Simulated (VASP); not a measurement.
# YTe (Fm-3m) in VASP: further runs, part 2 of 3

VASP 6.6.1.

## Step 3: Single point, PBEsol (the database's cell and atoms)

Input file INCAR:

```
PREC = Accurate
ENCUT = 520
EDIFF = 1E-6
ISMEAR = 0
SIGMA = 0.1
LREAL = F
LASPH = T
NELM = 60
ALGO = Normal
ISIF = 2
LWAVE = F
LCHARG = F
GGA = PS
NBANDS = 16
```

Input file KPOINTS:

```
Automatic mesh
0
Gamma
  12 12 12
```

Input file POSCAR:

```
YTe
1.0
    0.0000000000      3.0400000000      3.0400000000
    3.0400000000      0.0000000000      3.0400000000
    3.0400000000      3.0400000000      0.0000000000
Y Te
1 1
Direct
    0.5000000000      0.5000000000      0.5000000000
    0.0000000000      0.0000000000      0.0000000000
```

Potentials or basis: VASP PAW PBE potentials, release 64 (Y_sv, Te).

Started as:

```
$ cat potpaw_PBE.64/Y_sv/POTCAR potpaw_PBE.64/Te/POTCAR > POTCAR
$ mpirun -np 1 vasp_std > vasp.out
```

OUTCAR:

```text
PREC = Accurate
   ENCUT = 520
   EDIFF = 1E-6
   ISMEAR = 0
   LREAL = F
   LASPH = T
   NELM = 60
   ISIF = 2
   GGA = PS

 ion  position               nearest neighbor table
   1  0.500  0.500  0.500-   2 3.04   2 3.04   2 3.04   2 3.04   2 3.04   2 3.04
   2  0.000  0.000  0.000-   1 3.04   1 3.04   1 3.04   1 3.04   1 3.04   1 3.04

  LATTYP: Found a face centered cubic cell.
 ALAT       =     6.0800000000

  Lattice vectors:

 A1 = (   0.0000000000,   3.0400000000,   3.0400000000)
 A2 = (   3.0400000000,   0.0000000000,   3.0400000000)
 A3 = (   3.0400000000,   3.0400000000,   0.0000000000)

Analysis of symmetry for initial positions (statically):
=====================================================================
 Subroutine PRICEL returns:
 Original cell was already a primitive cell.

 Routine SETGRP: Setting up the symmetry group for a
 face centered cubic supercell.

 Subroutine GETGRP returns: Found 48 space group operations
 (whereof 48 operations were pure point group operations)
 out of a pool of 48 trial point group operations.

The static configuration has the point symmetry O_h .

Analysis of symmetry for dynamics (positions and initial velocities):
=====================================================================
 Subroutine PRICEL returns:
 Original cell was already a primitive cell.

 Routine SETGRP: Setting up the symmetry group for a
 face centered cubic supercell.

 Subroutine GETGRP returns: Found 48 space group operations
 (whereof 48 operations were pure point group operations)
 out of a pool of 48 trial point group operations.

The dynamic configuration has the point symmetry O_h .

 Subroutine INISYM returns: Found 48 space group operations
 (whereof 48 operations are pure point group operations),
 and found     1 'primitive' translations

----------------------------------------------------------------------------------------

                                     Primitive cell

  volume of cell :      56.1889

  direct lattice vectors                    reciprocal lattice vectors
     0.000000000  3.040000000  3.040000000    -0.164473684  0.164473684  0.164473684
     3.040000000  0.000000000  3.040000000     0.164473684 -0.164473684  0.164473684
     3.040000000  3.040000000  0.000000000     0.164473684  0.164473684 -0.164473684

  length of vectors
     4.299209230  4.299209230  4.299209230     0.284876778  0.284876778  0.284876778

  position of ions in fractional coordinates (direct lattice)
     0.500000000  0.500000000  0.500000000
     0.000000000  0.000000000  0.000000000

  ion indices of the primitive-cell ions
   primitive index   ion index
                 1           1
                 2           2

----------------------------------------------------------------------------------------

 KPOINTS: Automatic mesh

Automatic generation of k-mesh.
 Grid dimensions read from file:
 generate k-points for:   12   12   12

 Generating k-lattice:

  Cartesian coordinates                     Fractional coordinates (reciprocal lattice)
    -0.013706140  0.013706140  0.013706140     0.083333333  0.000000000  0.000000000
     0.013706140 -0.013706140  0.013706140     0.000000000  0.083333333  0.000000000
     0.013706140  0.013706140 -0.013706140     0.000000000  0.000000000  0.083333333

  Length of vectors
     0.023739731  0.023739731  0.023739731

  Shift w.r.t. Gamma in fractional coordinates (k-lattice)
     0.000000000  0.000000000  0.000000000

 Subroutine IBZKPT returns following result:
 ===========================================

 Found     72 irreducible k-points:

 Following reciprocal coordinates:
            Coordinates               Weight
  0.000000  0.000000  0.000000      1.000000
  0.083333  0.000000  0.000000      8.000000
  0.166667  0.000000  0.000000      8.000000
  0.250000  0.000000  0.000000      8.000000
  0.333333  0.000000  0.000000      8.000000
  0.416667  0.000000  0.000000      8.000000
[... 16 lines left out ...]
  0.500000  0.166667  0.000000     24.000000
 -0.416667  0.166667  0.000000     24.000000
 [... further k-points ...]
   k-points           NKPTS =     72   k-points in BZ     NKDIM =     72   number of bands    NBANDS=     16
   number of dos      NEDOS =    301   number of ions     NIONS =      2
   total plane-waves  NPLWV =  32768
   dimension x,y,z NGX =    32 NGY =   32 NGZ =   32
   dimension x,y,z NGXF=    64 NGYF=   64 NGZF=   64
   ions per type =               1   1
   NGX,Y,Z   is equivalent  to a cutoff of  12.37, 12.37, 12.37 a.u.
   NGXF,Y,Z  is equivalent  to a cutoff of  24.75, 24.75, 24.75 a.u.
 SYSTEM =  unknown system
   PREC   = accura    normal or accurate (medium, high low for compatibility)
   ISTART =      0    job   : 0-new  1-cont  2-samecut
   ICHARG =      2    charge: 1-file 2-atom 10-const
   ISPIN  =      1    spin polarized calculation?
   LNONCOLLINEAR =      F non collinear calculations
   LSORBIT =      F    spin-orbit coupling
   LASPH  =      T    aspherical Exc in radial PAW
   ENCUT  =  520.0 eV  38.22 Ry    6.18 a.u.   7.99  7.99  7.99*2*pi/ulx,y,z
   NELM   =     60;   NELMIN=  2; NELMDL= -5     # of ELM steps
   EDIFF  = 0.1E-05   stopping-criterion for ELM
   LREAL  =      F    real-space projection
   EDIFFG = 0.1E-04   stopping-criterion for IOM
   NSW    =      0    number of steps for IOM
   IBRION =     -1    ionic relax: 0-MD 1-quasi-New 2-CG
   NFREE  =      0    steps in history (QN), initial steepest desc. (CG)
   ISIF   =      2    stress and relaxation
   ISYM   =      2    0-nonsym 1-usesym 2-fastsym
   POTIM  = 0.5000    time-step for ionic-motion
   TEBEG  =    0.0;   TEEND  =   0.0 temperature during run
   PSTRESS=    0.0 pullay stress
   NELECT =      17.0000    total number of electrons
   NUPDOWN=      -1.0000    fix difference up-down
   EMIN   =  10.00;   EMAX   =-10.00  energy-range for DOS
   EFERMI =   0.00;   METHOD = LEGACY
   ISMEAR =     0;   SIGMA  =   0.10  broadening in eV -4-tet -1-fermi 0-gaus
   EFERMI_NEDOS =   21; number of points for ismear=-14 and -15
   IALGO  =     38    algorithm
   IMIX   =      4    mixing-type and parameters
     AMIX     =   0.40;   BMIX     =  1.00
     AMIX_MAG =   1.60;   BMIX_MAG =  1.00
  volume/ion in A,a.u.               =      28.09       189.59
  Fermi-wavevector in a.u.,A,eV,Ry     =   1.099025  2.076856 16.433877  1.207856
  Thomas-Fermi vector in A             =   2.235412
   LORBIT       =      0    0 simple, 1 ext, 2 COOP (PROOUT), +10 PAW based schemes
   GGA     = PS    functional components
   LHFCALC =     F    Hartree Fock is set to
   AEXX    =    0.0000 exact exchange contribution
   IVDW    =     0    specifies the selected vdW correction
   LEPSILON=     F    determine dielectric tensor
   LRPA    =     F    only Hartree local field effects (RPA)
 non-spin polarized calculation
 Gauss-broadening in eV      SIGMA  =   0.10
  energy-cutoff  :      520.00
  volume of cell :       56.19
 maximum number of plane-waves:      1540
   NGX = 15   NGY = 15   NGZ = 15

 number of electron      17.0000001 magnetization

 Free energy of the ion-electron system (eV)
  ---------------------------------------------------
  ext. energy  EPLUGINS =         0.00000000
  ---------------------------------------------------
  free energy    TOTEN  =       -13.09698008 eV

  energy without entropy =      -13.09380903  energy(sigma->0) =      -13.09539456

 E-fermi :   6.9552     XC(G=0): -10.0737

 val. band max:        6.8659432950   @ k =   0.5000   0.2500   0.0833
 cond. band min:       6.9631276717   @ k =   0.1667   0.0000   0.0000
 fundamental gap:      0.0971843767
 Fermi energy:         6.9552109875

 k-point     1 :       0.0000    0.0000    0.0000
  band No.  band energies     occupation
      1     -36.7163      2.00000
      2     -16.7360      2.00000
      3     -16.7360      2.00000
      4     -16.7360      2.00000
      5      -6.3444      2.00000
      6       4.7691      2.00000
[... 8 lines left out ...]
     15      12.1457      0.00000
     16      17.3675      0.00000
[... 419 lines left out ...]
 k-point    24 :      -0.4167    0.1667    0.0000
  band No.  band energies     occupation
      1     -36.7083      2.00000
      2     -16.8678      2.00000
      3     -16.7677      2.00000
      4     -16.7475      2.00000
      5      -5.2232      2.00000
      6       0.9007      2.00000
[... 8 lines left out ...]
     15      13.0871      0.00000
     16      13.4537      0.00000

 [... further k-points ...]

------------------------ aborting loop because EDIFF is reached ----------------------------------------

  FORCE on cell =-STRESS in cart. coord.  units (eV):
  Direction    XX          YY          ZZ          XY          YZ          ZX
  --------------------------------------------------------------------------------------
  -------------------------------------------------------------------------------------
  Total        0.0278894      0.0278894      0.0278894     -0.0000000      0.0000000     -0.0000000
  in kB        0.7952410      0.7952410      0.7952410     -0.0000000      0.0000000     -0.0000000
  external PRESSURE =       0.7952410 kB  Pullay stress =       0.0000000 kB

 VOLUME and BASIS-vectors are now :
 -----------------------------------------------------------------------------
  energy-cutoff  :      520.00
  volume of cell :       56.19
      direct lattice vectors                 reciprocal lattice vectors
     0.000000000  3.040000000  3.040000000    -0.164473684  0.164473684  0.164473684
     3.040000000  0.000000000  3.040000000     0.164473684 -0.164473684  0.164473684
     3.040000000  3.040000000  0.000000000     0.164473684  0.164473684 -0.164473684

 POSITION                                       TOTAL-FORCE (eV/Angst)
 -----------------------------------------------------------------------------------
      3.04000      3.04000      3.04000         0.000000      0.000000      0.000000
      0.00000      0.00000      0.00000         0.000000      0.000000     -0.000000
 -----------------------------------------------------------------------------------
    total drift:                                0.000000     -0.000000      0.000000

  FREE ENERGIE OF THE ION-ELECTRON SYSTEM (eV)
  ---------------------------------------------------
  free  energy   TOTEN  =       -13.0969800813 eV

  energy  without entropy=      -13.0938090313  energy(sigma->0) =      -13.09539456
```

OSZICAR:

```text
N       E                     dE             d eps       ncg     rms          rms(c)
DAV:   1     0.562940527770E+02    0.56294E+02   -0.72375E+03  2312   0.911E+02
DAV:   2    -0.988947085050E+01   -0.66184E+02   -0.63350E+02  3200   0.203E+02
DAV:   3    -0.135018198905E+02   -0.36123E+01   -0.35865E+01  3616   0.332E+01
DAV:   4    -0.135994687249E+02   -0.97649E-01   -0.97613E-01  2936   0.504E+00
DAV:   5    -0.136013893840E+02   -0.19207E-02   -0.19206E-02  3160   0.636E-01    0.234E+01
DAV:   6    -0.131619470628E+02    0.43944E+00   -0.57151E-01  2712   0.428E+00    0.165E+01
DAV:   7    -0.131176747540E+02    0.44272E-01   -0.45742E-01  3088   0.380E+00    0.297E+00
DAV:   8    -0.130975950395E+02    0.20080E-01   -0.12024E-01  2544   0.209E+00    0.337E-01
DAV:   9    -0.130971808141E+02    0.41423E-03   -0.57073E-03  2752   0.506E-01    0.245E-01
DAV:  10    -0.130969868470E+02    0.19397E-03   -0.60284E-04  2960   0.140E-01    0.175E-01
DAV:  11    -0.130969795884E+02    0.72586E-05   -0.75085E-05  2696   0.666E-02    0.518E-02
DAV:  12    -0.130969800813E+02   -0.49294E-06   -0.71150E-06  3064   0.173E-02
   1 F= -.13096980E+02 E0= -.13095395E+02  d E =-.317105E-02
```

stdout:

```text
POSCAR found type information on POSCAR Y Te
 POSCAR found :  2 types and       2 ions
 scaLAPACK will be used
 -----------------------------------------------------------------------------
|                                                                             |
|                                                                             |
|     You enforced a specific xc type in the INCAR file but a different       |
|     I HOPE YOU KNOW WHAT YOU ARE DOING!                                     |
|                                                                             |
 -----------------------------------------------------------------------------

 LDA part: xc-table for (Slater+PW92), standard interpolation
 POSCAR, INCAR and KPOINTS ok, starting setup
 FFT: planning ... GRIDC
 FFT: planning ... GRID_SOFT
 FFT: planning ... GRID
 WAVECAR not read
 entering main loop
```

Run time: 24 s. Hardware: 1 thread of Intel Xeon 6975P-C (Granite Rapids), shared host; peak memory 0.23 GiB.

What came out:

```
Free energy            : -13.0970 eV
Pressure               : 0.1 GPa
Band gap on the k mesh : none (metal or under the smearing width)
```

Caveat: the PAW data sets were made with another functional, which shifts forces and pressure a little. The run has no spin-orbit coupling, so splittings on Te are missing.

## Step 4: Single point, PBEsol

This run uses another cell than the first one, of 28.94 Å³/atom, 1.030 times its volume.

Input file INCAR:

```
SYSTEM = YTe
ALGO     = Normal         ! electronic algorithm
EDIFF    = 1E-6           ! SCF threshold, eV
ENCUT    = 520            ! plane-wave cutoff, eV
GGA      = PS             ! functional
ISIF     = 2              ! what is computed and relaxed
ISMEAR   = 0              ! smearing method
LASPH    = .TRUE.         ! aspherical terms in the spheres
LCHARG   = .FALSE.        ! write CHGCAR
LREAL    = .FALSE.        ! projectors in reciprocal space
LWAVE    = .FALSE.        ! write WAVECAR
NBANDS   = 16             ! bands
NELM     = 80             ! most SCF steps
PREC     = Accurate       ! precision mode
SIGMA    = 0.1            ! smearing width, eV
```

Input file KPOINTS:

```
k-points
0
G
  12 12 12
  0 0 0
```

Input file POSCAR:

```
YTe
1.0
    0.0000000000      3.0701009675      3.0701009675
    3.0701009675      0.0000000000      3.0701009675
    3.0701009675      3.0701009675      0.0000000000
Y Te
1 1
Direct
    0.5000000000      0.5000000000      0.5000000000
    0.0000000000      0.0000000000      0.0000000000
```

Potentials or basis: VASP PAW PBE potentials, release 64 (Y_sv, Te).

Started as:

```
$ cat potpaw_PBE.64/Y_sv/POTCAR potpaw_PBE.64/Te/POTCAR > POTCAR
$ mpirun -np 1 vasp_std > vasp.out
```

OUTCAR:

```text
SYSTEM = YTe
   EDIFF = 1E-6
   ENCUT = 520
   GGA = PS
   ISIF = 2
   ISMEAR = 0
   LASPH = .TRUE.
   LREAL = .FALSE.
   NELM = 80
   PREC = Accurate

 ion  position               nearest neighbor table
   1  0.500  0.500  0.500-   2 3.07   2 3.07   2 3.07   2 3.07   2 3.07   2 3.07
   2  0.000  0.000  0.000-   1 3.07   1 3.07   1 3.07   1 3.07   1 3.07   1 3.07

  LATTYP: Found a face centered cubic cell.
 ALAT       =     6.1402019350

  Lattice vectors:

 A1 = (   0.0000000000,   3.0701009675,   3.0701009675)
 A2 = (   3.0701009675,   0.0000000000,   3.0701009675)
 A3 = (   3.0701009675,   3.0701009675,   0.0000000000)

Analysis of symmetry for initial positions (statically):
=====================================================================
 Subroutine PRICEL returns:
 Original cell was already a primitive cell.

 Routine SETGRP: Setting up the symmetry group for a
 face centered cubic supercell.

 Subroutine GETGRP returns: Found 48 space group operations
 (whereof 48 operations were pure point group operations)
 out of a pool of 48 trial point group operations.

[... 162 lines left out ...]

 E-fermi :   6.7081     XC(G=0):  -9.9455

 val. band max:        6.7062724072   @ k =   0.1667   0.0000   0.0000
 cond. band min:       6.7296142223   @ k =  -0.0833   0.0833   0.0000
 fundamental gap:      0.0233418152
 Fermi energy:         6.7080657038

 k-point     1 :       0.0000    0.0000    0.0000
  band No.  band energies     occupation
      1     -37.0588      2.00000
      2     -17.0678      2.00000
      3     -17.0678      2.00000
      4     -17.0678      2.00000
      5      -6.4901      2.00000
      6       4.4851      2.00000
[... 433 lines left out ...]
      3     -17.0958      2.00000
      4     -17.0782      2.00000
      5      -5.4450      2.00000
      6       0.7469      2.00000
[... 8 lines left out ...]
     15      12.6430      0.00000
     16      12.9933      0.00000

 [... further k-points ...]

------------------------ aborting loop because EDIFF is reached ----------------------------------------

  FORCE on cell =-STRESS in cart. coord.  units (eV):
  Direction    XX          YY          ZZ          XY          YZ          ZX
  --------------------------------------------------------------------------------------
  -------------------------------------------------------------------------------------
  Total       -0.6632071     -0.6632071     -0.6632071      0.0000000      0.0000000     -0.0000000
  in kB      -18.3599631    -18.3599631    -18.3599631      0.0000000      0.0000000     -0.0000000
  external PRESSURE =     -18.3599631 kB  Pullay stress =       0.0000000 kB

 VOLUME and BASIS-vectors are now :
 -----------------------------------------------------------------------------
  energy-cutoff  :      520.00
  volume of cell :       57.87
      direct lattice vectors                 reciprocal lattice vectors
     0.000000000  3.070100968  3.070100968    -0.162861093  0.162861093  0.162861093
     3.070100968  0.000000000  3.070100968     0.162861093 -0.162861093  0.162861093
     3.070100968  3.070100968  0.000000000     0.162861093  0.162861093 -0.162861093

 POSITION                                       TOTAL-FORCE (eV/Angst)
 -----------------------------------------------------------------------------------
      3.07010      3.07010      3.07010         0.000000     -0.000000     -0.000000
      0.00000      0.00000      0.00000        -0.000000      0.000000      0.000000
 -----------------------------------------------------------------------------------
    total drift:                                0.000000     -0.000000      0.000000

  FREE ENERGIE OF THE ION-ELECTRON SYSTEM (eV)
  ---------------------------------------------------
  free  energy   TOTEN  =       -13.0870680631 eV

  energy  without entropy=      -13.0837096972  energy(sigma->0) =      -13.08538888
```

stdout:

```text
POSCAR found type information on POSCAR Y Te
 POSCAR found :  2 types and       2 ions
 scaLAPACK will be used
 -----------------------------------------------------------------------------
|                                                                             |
|                                                                             |
|     You enforced a specific xc type in the INCAR file but a different       |
|     I HOPE YOU KNOW WHAT YOU ARE DOING!                                     |
|                                                                             |
 -----------------------------------------------------------------------------

 LDA part: xc-table for (Slater+PW92), standard interpolation
 POSCAR, INCAR and KPOINTS ok, starting setup
 FFT: planning ... GRIDC
 FFT: planning ... GRID_SOFT
 FFT: planning ... GRID
 WAVECAR not read
 entering main loop
```

Wall time 22 s (1 thread of Intel Xeon 6975P-C (Granite Rapids), shared host); peak memory 0.24 GiB.

Results:

| Property | Result |
| --- | --- |
| Free energy | -13.0871 eV |
| Pressure | -1.8 GPa |
| Band gap on the k mesh | none (metal or under the smearing width) |

Levels at points of the mesh, in eV from the Fermi level:
| k point | band 5 | band 6 | band 7 | band 8 | band 9 | band 10 | band 11 | band 12 | band 13 | band 14 |
| --- | --- | --- | --- | --- | --- | --- | --- | --- | --- | --- |
| (0.00, 0.00, 0.00) | -13.20 | -2.22 | -2.22 | -2.22 | -0.28 | -0.28 | -0.28 | 0.31 | 0.31 | 1.26 |
| (0.50, 0.00, 0.00) | -12.11 | -6.30 | -4.12 | -4.12 | 1.50 | 1.72 | 1.72 | 1.84 | 4.46 | 4.46 |
| (0.50, 0.50, 0.00) | -12.39 | -5.11 | -3.34 | -3.34 | -1.90 | 1.21 | 1.34 | 2.47 | 2.47 | 3.14 |

Caveat: the PAW data sets were made with another functional, which shifts forces and pressure a little. The run has no spin-orbit coupling, so splittings on Te are missing.

(Part 2 of 3 ends here.)
